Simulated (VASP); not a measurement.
# CdSe (Cadmoselite): structure and properties in VASP, part 7 of 7

Aim: relax CdSe (Cadmoselite) with PBE + D3(BJ), compute its properties on that cell and hold them against experiment. The start is a cell from a database of measured crystal structures.

VASP 6.6.1, plane waves and PAW; the level of theory is named at each step.

Still holding for the runs below: Spin-orbit coupling is off here; it would split degenerate levels, and it lifts a valence top of Se p states by about 0.1 eV.

So far, gap on the k-mesh (eV): step 2 (full relaxation (PBE + D3(BJ)), PBE with D3(BJ)) 0.631; step 4 (single point with fields (PBE + D3(BJ)), PBE with D3(BJ)) 0.629; step 6 (density of states (PBE + D3(BJ)), PBE with D3(BJ)) 0.631; step 8 (optical spectrum (PBE + D3(BJ)), PBE with D3(BJ)) 0.631; step 10 (starting orbitals for the hybrid, PBE) 0.621.

## Step 12: Bands along the symmetry lines (TB-mBJ)

This step: TB-mBJ; plane waves and PAW (Cd, Se) (VASP 6.6.1).

Levels along the symmetry lines show where the bands peak and cross; KPOINTS_OPT computes them in the converged potential. TB-mBJ is a local potential fitted to gaps: it costs far less than a hybrid but gives no energy.

Input file INCAR:

```
SYSTEM = CdSe
PREC = Accurate
ENCUT = 400
EDIFF = 1E-06
NELM = 150
ISMEAR = 0
SIGMA = 0.05
LREAL = .FALSE.
ALGO = Normal
METAGGA = MBJ
LASPH = .TRUE.
NBANDS = 32
LORBIT = 11
LWAVE = .FALSE.
LCHARG = .FALSE.
KPAR = 4
```

Input file POSCAR:

```
CdSe
1.0
    4.3200884141      0.0000000000      0.0000000000
   -2.1600442071      3.7413063133      0.0000000000
    0.0000000000      0.0000000000      7.0588829386
Cd Se
2 2
Direct
    0.3333333333      0.6666666667      0.0007183513
    0.6666666667      0.3333333333      0.5007183513
    0.3333333333      0.6666666667      0.3760716487
    0.6666666667      0.3333333333      0.8760716487
```

Input file KPOINTS:

```
Automatic mesh
0
Gamma
6 6 3
0 0 0
```

Input file KPOINTS_OPT:

```
Line mode
16
Line-mode
Reciprocal
  0.00000000   0.00000000   0.00000000 GAMMA
  0.50000000   0.00000000   0.00000000 M

  0.50000000   0.00000000   0.00000000 M
  0.33333333   0.33333333   0.00000000 K

  0.33333333   0.33333333   0.00000000 K
  0.00000000   0.00000000   0.00000000 GAMMA

  0.00000000   0.00000000   0.00000000 GAMMA
  0.00000000   0.00000000   0.50000000 A

  0.00000000   0.00000000   0.50000000 A
  0.50000000   0.00000000   0.50000000 L

  0.50000000   0.00000000   0.50000000 L
  0.33333333   0.33333333   0.50000000 H

  0.33333333   0.33333333   0.50000000 H
  0.00000000   0.00000000   0.50000000 A

  0.50000000   0.00000000   0.50000000 L
  0.50000000   0.00000000   0.00000000 M

  0.33333333   0.33333333   0.00000000 K
  0.33333333   0.33333333   0.50000000 H
```

Potentials, in the order of the species: Cd and Se (PBE family, release 64).

On the command line:

```bash
mpirun -np 4 vasp_std
```

Log:

```text
[banner, memory and clock lines left out]
running    4 mpi-ranks, on    1 nodes
 distrk:  each k-point on    1 cores,    4 groups
 distr:  one band on    1 cores,    1 groups

 POSCAR found type information on POSCAR CdSe
 POSCAR found :  2 types and       4 ions
|                                                                             |
|               ----> ADVICE to this user running VASP <----                  |
|                                                                             |
|     You enforced a specific xc type in the INCAR file but a different       |
|     [... a line on the potential file left out ...]
|     I HOPE YOU KNOW WHAT YOU ARE DOING!                                     |
|                                                                             |

 LDA part: xc-table for (None), standard interpolation
 POSCAR, INCAR and KPOINTS ok, starting setup
 FFT: planning ... GRIDC
 FFT: planning ... GRID_SOFT
 FFT: planning ... GRID
 WAVECAR not read
 entering main loop
       N       E                     dE             d eps       ncg     rms          rms(c)
DAV:   1     0.100552023026E+04    0.10055E+04   -0.14468E+04   896   0.822E+02
DAV:   2     0.793109348712E+03   -0.21241E+03   -0.20391E+03  1016   0.246E+02
DAV:   3     0.783636017812E+03   -0.94733E+01   -0.94299E+01  1104   0.526E+01
DAV:   4     0.783585174274E+03   -0.50844E-01   -0.50839E-01   920   0.391E+00
DAV:   5     0.783584829847E+03   -0.34443E-03   -0.34443E-03  1112   0.283E-01    0.130E+01
DAV:   6     0.783601388234E+03    0.16558E-01   -0.14391E+01  1032   0.321E+01    0.190E+01
DAV:   7     0.784143029560E+03    0.54164E+00   -0.85934E-01   976   0.624E+00    0.170E+01
DAV:   8     0.783695409111E+03   -0.44762E+00   -0.16187E-01  1040   0.229E+00    0.189E+01
DAV:   9     0.782207290297E+03   -0.14881E+01   -0.49428E+00   944   0.127E+01    0.422E+01
DAV:  10     0.784078975269E+03    0.18717E+01   -0.58679E-01  1008   0.329E+00    0.412E+01
DAV:  11     0.784059658720E+03   -0.19317E-01   -0.14596E+00   936   0.775E+00    0.277E+01
DAV:  12     0.785490137657E+03    0.14305E+01   -0.14471E+00   984   0.841E+00    0.965E+00
DAV:  13     0.787435839675E+03    0.19457E+01   -0.96797E-01  1040   0.662E+00    0.455E+00
DAV:  14     0.787044961723E+03   -0.39088E+00   -0.20833E-01   944   0.276E+00    0.200E+00
DAV:  15     0.787002647878E+03   -0.42314E-01   -0.55644E-02  1048   0.955E-01    0.180E+00
DAV:  16     0.786976816179E+03   -0.25832E-01   -0.11696E-02   952   0.396E-01    0.142E+00
DAV:  17     0.786678545722E+03   -0.29827E+00   -0.32852E-02   944   0.121E+00    0.203E+00
DAV:  18     0.786744921340E+03    0.66376E-01   -0.62548E-03  1000   0.423E-01    0.180E+00
DAV:  19     0.786727667402E+03   -0.17254E-01   -0.99840E-04   992   0.144E-01    0.189E+00
DAV:  20     0.786719986879E+03   -0.76805E-02   -0.28289E-04  1016   0.616E-02    0.195E+00
DAV:  21     0.786721717285E+03    0.17304E-02   -0.22377E-05  1016   0.193E-02    0.195E+00
DAV:  22     0.786719811387E+03   -0.19059E-02   -0.48964E-06   984   0.988E-03    0.195E+00
DAV:  23     0.786722280246E+03    0.24689E-02   -0.14256E-04   968   0.577E-02    0.197E+00
DAV:  24     0.786705531177E+03   -0.16749E-01   -0.12401E-03   984   0.218E-01    0.208E+00
DAV:  25     0.786689231865E+03   -0.16299E-01   -0.43196E-04  1088   0.121E-01    0.212E+00
DAV:  26     0.786698575822E+03    0.93440E-02   -0.22852E-04  1000   0.834E-02    0.204E+00
DAV:  27     0.786697869130E+03   -0.70669E-03   -0.19315E-05  1048   0.220E-02    0.205E+00
DAV:  28     0.786694173911E+03   -0.36952E-02   -0.30656E-05  1008   0.258E-02    0.207E+00
DAV:  29     0.786690048798E+03   -0.41251E-02   -0.33827E-05   936   0.303E-02    0.209E+00
DAV:  30     0.786715822774E+03    0.25774E-01   -0.41476E-04   984   0.101E-01    0.197E+00
[...]
DAV:  59     0.787997172674E+03   -0.14538E-04   -0.20020E-10   448   0.673E-05    0.295E-04
DAV:  60     0.787997133454E+03   -0.39220E-04   -0.22946E-10   448   0.839E-05    0.115E-04
DAV:  61     0.787997104428E+03   -0.29027E-04   -0.24699E-10   448   0.647E-05    0.343E-05
DAV:  62     0.787997096758E+03   -0.76697E-05   -0.42405E-11   448   0.392E-05    0.455E-05
DAV:  63     0.787997095461E+03   -0.12967E-05   -0.38761E-12   448   0.111E-05    0.429E-05
DAV:  64     0.787997089350E+03   -0.61109E-05   -0.69900E-12   448   0.141E-05    0.136E-05
DAV:  65     0.787997083328E+03   -0.60220E-05   -0.11458E-12   448   0.106E-05    0.535E-06
DAV:  66     0.787997081721E+03   -0.16078E-05   -0.22519E-12   448   0.896E-06    0.257E-06
DAV:  67     0.787997080643E+03   -0.10777E-05    0.31170E-12   448   0.222E-06    0.415E-06
DAV:  68     0.787997078621E+03   -0.20221E-05    0.69808E-13   448   0.373E-06    0.995E-06
DAV:  69     0.787997076949E+03   -0.16720E-05    0.54906E-12   448   0.364E-06    0.108E-05
DAV:  70     0.787997076707E+03   -0.24136E-06    0.28371E-13   448   0.359E-06
   1 F= 0.78799708E+03 E0= 0.78799708E+03  d E =-.435242E-16
 Start KPOINTS_OPT (optional k-point list driver)
k-point batch [1-14\144]
       N       E                     dE             ncg
DAV:   1     0.596186883911E+03   -0.41353E+04      920
DAV:   2    -0.234821261469E+04   -0.29444E+04     1032
DAV:   3    -0.247699323085E+04   -0.12878E+03     1096
DAV:   4    -0.247777326014E+04   -0.78003E+00      960
DAV:   5    -0.247778071444E+04   -0.74543E-02     1104
DAV:   6    -0.247778085713E+04   -0.14269E-03     1008
DAV:   7    -0.247778086048E+04   -0.33523E-05     1048
DAV:   8    -0.247778086058E+04   -0.97946E-07      680
[...]
k-point batch [141-144\144]
       N       E                     dE             ncg
DAV:   1     0.100305242311E+05   -0.39279E+04      264
DAV:   2     0.922281147679E+04   -0.80771E+03      288
DAV:   3     0.918891174036E+04   -0.33900E+02      320
DAV:   4     0.918872278559E+04   -0.18895E+00      288
DAV:   5     0.918872107658E+04   -0.17090E-02      320
DAV:   6     0.918872104575E+04   -0.30833E-04      288
DAV:   7     0.918872104507E+04   -0.68538E-06      296
```

Wall time 1.8 min (4 MPI ranks of AMD EPYC 7R43, shared host); peak memory 0.78 GiB; 7 min of CPU time.

From OUTCAR (step 12):

```text
   NELECT =      36.0000    total number of electrons

 E-fermi :   1.3511

 k-point     1 :       0.0000    0.0000    0.0000
  band No.  band energies     occupation
    ...
     14       0.4179      2.00000
     15       0.4179      2.00000
     16       1.0336      2.00000
     17       1.0767      2.00000
     18       1.0768      2.00000
     19       3.0622      0.00000
     20       4.3997      0.00000
     21       7.7969      0.00000
     22       7.7974      0.00000
     23       8.0242      0.00000
    ...

  Total      -59.1554381    -59.1554381    -59.2876273      0.0000000     -0.0000000      0.0000000
  in kB     -830.7175318   -830.7175318   -832.5738592      0.0000000     -0.0000000      0.0000000
  external PRESSURE =    -831.3363076 kB  Pullay stress =       0.0000000 kB

 POSITION                                       TOTAL-FORCE (eV/Angst)
 -----------------------------------------------------------------------------------
     -0.00000      2.49420      0.00507        -0.000000      0.000000     -0.014792
      2.16004      1.24710      3.53451        -0.000000      0.000000     -0.014792
     -0.00000      2.49420      2.65465        -0.000000      0.000000      0.014792
      2.16004      1.24710      6.18409         0.000000     -0.000000      0.014792
 -----------------------------------------------------------------------------------
    total drift:                                0.000001      0.000002     -0.033723

  FREE ENERGIE OF THE ION-ELECTRON SYSTEM (eV)
  ---------------------------------------------------
  free  energy   TOTEN  =       787.9970767074 eV

  energy  without entropy=      787.9970767074  energy(sigma->0) =      787.99707671

[... 9 parts as in an earlier step ...]

[... 8 further parts left out ...]
```

This functional is a potential without an energy, so its energies, forces and stress mean nothing and are not read.

Numbers from this step:

| Quantity | Value |
| --- | --- |
| SCF cycles | 70 |
| bands | 32 |
| irreducible k-points | 14 |
| Fermi energy | 1.351 eV |
| least gap on mesh and path | 1.985 eV |
| least direct gap on mesh and path | 1.985 eV |

Electronic bands along the path, in eV, zero at the valence-band top; v1 is the highest filled band, c1 the lowest empty one:

| point | v4 | v3 | v2 | v1 | c1 | c2 | c3 | c4 |
| --- | --- | --- | --- | --- | --- | --- | --- | --- |
| Γ | -0.66 | -0.04 | 0.00 | 0.00 | 1.99 | 3.32 | 6.72 | 6.72 |
| 0.53 of the way | -1.87 | -1.23 | -0.49 | -0.37 | 3.67 | 4.45 | 6.04 | 6.71 |
| M | -2.31 | -1.62 | -1.12 | -0.65 | 4.18 | 4.30 | 5.60 | 7.02 |
| 0.47 of the way | -2.30 | -1.88 | -1.23 | -1.04 | 4.73 | 5.01 | 5.46 | 7.04 |
| K | -2.64 | -1.62 | -1.62 | -1.45 | 5.17 | 5.54 | 5.54 | 7.81 |
| 0.53 of the way | -2.00 | -1.33 | -0.52 | -0.48 | 3.82 | 4.86 | 6.02 | 6.40 |
| Γ | -0.66 | -0.04 | 0.00 | 0.00 | 1.99 | 3.32 | 6.72 | 6.72 |
| 0.47 of the way | -0.58 | -0.58 | -0.09 | -0.09 | 2.68 | 3.40 | 6.62 | 6.77 |
| A | -0.34 | -0.34 | -0.34 | -0.34 | 3.45 | 3.45 | 6.73 | 6.73 |
| 0.53 of the way | -1.19 | -1.19 | -0.82 | -0.82 | 4.34 | 4.34 | 5.86 | 5.86 |
| L | -1.18 | -1.18 | -1.17 | -1.17 | 3.97 | 3.97 | 5.67 | 5.67 |
| 0.47 of the way | -1.66 | -1.66 | -1.04 | -1.04 | 4.38 | 4.38 | 6.04 | 6.04 |
| H | -2.10 | -2.10 | -0.99 | -0.99 | 4.69 | 4.69 | 6.69 | 6.69 |
| 0.53 of the way | -1.17 | -1.17 | -0.96 | -0.96 | 4.62 | 4.62 | 5.85 | 5.85 |
| A | -0.34 | -0.34 | -0.34 | -0.34 | 3.45 | 3.45 | 6.73 | 6.73 |
| jump to L | -1.18 | -1.18 | -1.17 | -1.17 | 3.97 | 3.97 | 5.67 | 5.67 |
| 0.47 of the way | -1.83 | -1.47 | -0.97 | -0.83 | 3.80 | 4.34 | 5.96 | 5.97 |
| M | -2.31 | -1.62 | -1.12 | -0.65 | 4.18 | 4.30 | 5.60 | 7.02 |
| jump to K | -2.64 | -1.62 | -1.62 | -1.45 | 5.17 | 5.54 | 5.54 | 7.81 |
| 0.53 of the way | -2.47 | -1.68 | -1.26 | -1.26 | 5.08 | 5.08 | 5.67 | 7.20 |
| H | -2.10 | -2.10 | -0.99 | -0.99 | 4.69 | 4.69 | 6.69 | 6.69 |

Of the projections kept (Cd, Se), the largest for each band there; the rest of the weight can lie on other orbitals:

| point | v4 | v3 | v2 | v1 | c1 | c2 | c3 | c4 |
| --- | --- | --- | --- | --- | --- | --- | --- | --- |
| Γ | Se 0.82 | Se 0.83 | Se 0.83 | Se 0.83 | Cd 0.56 | Cd 0.66 | Cd 0.72 | Cd 0.72 |
| M | Se 0.78 | Se 0.83 | Se 0.80 | Se 0.82 | Cd 0.54 | Cd 0.67 | Se 0.56 | Se 0.60 |
| K | Se 0.81 | Se 0.79 | Se 0.79 | Se 0.79 | Cd 0.61 | Se 0.54 | Se 0.54 | Se 0.67 |
| Γ | Se 0.82 | Se 0.83 | Se 0.83 | Se 0.83 | Cd 0.56 | Cd 0.66 | Cd 0.72 | Cd 0.72 |
| A | Se 0.82 | Se 0.82 | Se 0.82 | Se 0.82 | Cd 0.54 | Cd 0.54 | Se 0.58 | Se 0.58 |
| L | Se 0.81 | Se 0.81 | Se 0.82 | Se 0.82 | Cd 0.63 | Cd 0.63 | Cd 0.61 | Cd 0.61 |

The gap moves by +1.36 eV against PBE with D3(BJ).

## Step 13: Results

```
relaxed volume                                             : 28.52 Å³/atom
relaxed conventional cell a, b, c                          : 4.320, 4.320, 7.059 Å; angles 90.0, 90.0, 120.0°
space group after relaxing, within 0.02 Å                  : P6_3mc (No. 186)
band gap                                                   : 0.629 eV, direct
gap among the points of the DOS mesh alone, an upper bound : 0.631 eV
highest zone-centre mode                                   : 187 cm⁻¹
strongest peak of ε2, mean over directions                 : 4.56 eV
band gap (PBE + D3(BJ) + SOC)                              : 0.510 eV, direct
band gap (HSE06)                                           : 1.60 eV, direct
band gap (TB-mBJ)                                          : 1.99 eV, direct
```

**Reading.** With PBE + D3(BJ), CdSe (Cadmoselite) relaxes to 28.52 Å³/atom in space group P6_3mc (held by the symmetry of the run) and has a direct gap of 0.629 eV (1.60 eV with HSE06). Against the listed cell the volume lies +1.7 % (a +0.5 %, c +0.7 %). Vibrations at Γ (PBE + D3(BJ)): The highest mode in this list at Γ, 187.3 cm⁻¹, is mostly motion of Se (84 % of the kinetic energy). Band structure (PBE + D3(BJ) + SOC): On this path the gap is direct, 0.51 eV, with the valence top at Γ and the conduction bottom at Γ. Bands along the symmetry lines (HSE06): The path shows a direct gap of 1.60 eV (valence top at Γ, conduction bottom at Γ). Bands along the symmetry lines (TB-mBJ): On this path the gap is direct, 1.99 eV, with the valence top at Γ and the conduction bottom at Γ. The other levels ran on the cell relaxed with PBE + D3(BJ), and without spin-orbit coupling unless named. LASPH was switched on together with spin-orbit coupling, so shifts put down to the coupling hold both changes. Semilocal functionals usually underestimate gaps. Modes at Γ alone can't show that the crystal is stable at other wave vectors, and the LO-TO splitting is not included. No search among competing phases was made, and a listed structure need not be the one stable at ambient conditions. All values are for a static lattice at zero temperature.

Computed beside measured:

| quantity | measured | PBE with D3(BJ) |
| --- | --- | --- |
| lattice constant a (Å) | 4.2996 | 4.320 (+0.5 %) |
| lattice constant c (Å) | 7.0113 | 7.059 (+0.7 %) |

Measured values from arxiv:1211.7126 (2012).

Verdict: The lattice constant a is off by +0.5 %: good agreement. The lattice constant c is off by +0.7 %: good agreement. The grades are ours: good and fair within 0.7 and 1.5 % for the lattice constant a and 0.8 and 2 % for the lattice constant c. For lattice constants the calculation has a static lattice, without zero-point motion or thermal expansion. As a rule both would widen the computed cell, so the excess over experiment is if anything larger than shown.

[Lines on the potential files, build, host, timing and source positions are cut from VASP's logs without a mark.]

[Logs are printed without paths, hosts, clocks, repeated set-up lines and the standing remarks that a program may print on its own settings, such as how far it seeks lower states.]

[Hosts, paths, dates, database ids (printed as entryN), source tags and the programs' standing remarks are cut or masked in the printed files.]

[A measured line is paired with the nearest computed mode of its activity, which favours agreement.]

[In band tables of VASP the shares of atoms and orbitals are scaled to a sum of 1 inside the atoms' spheres.]
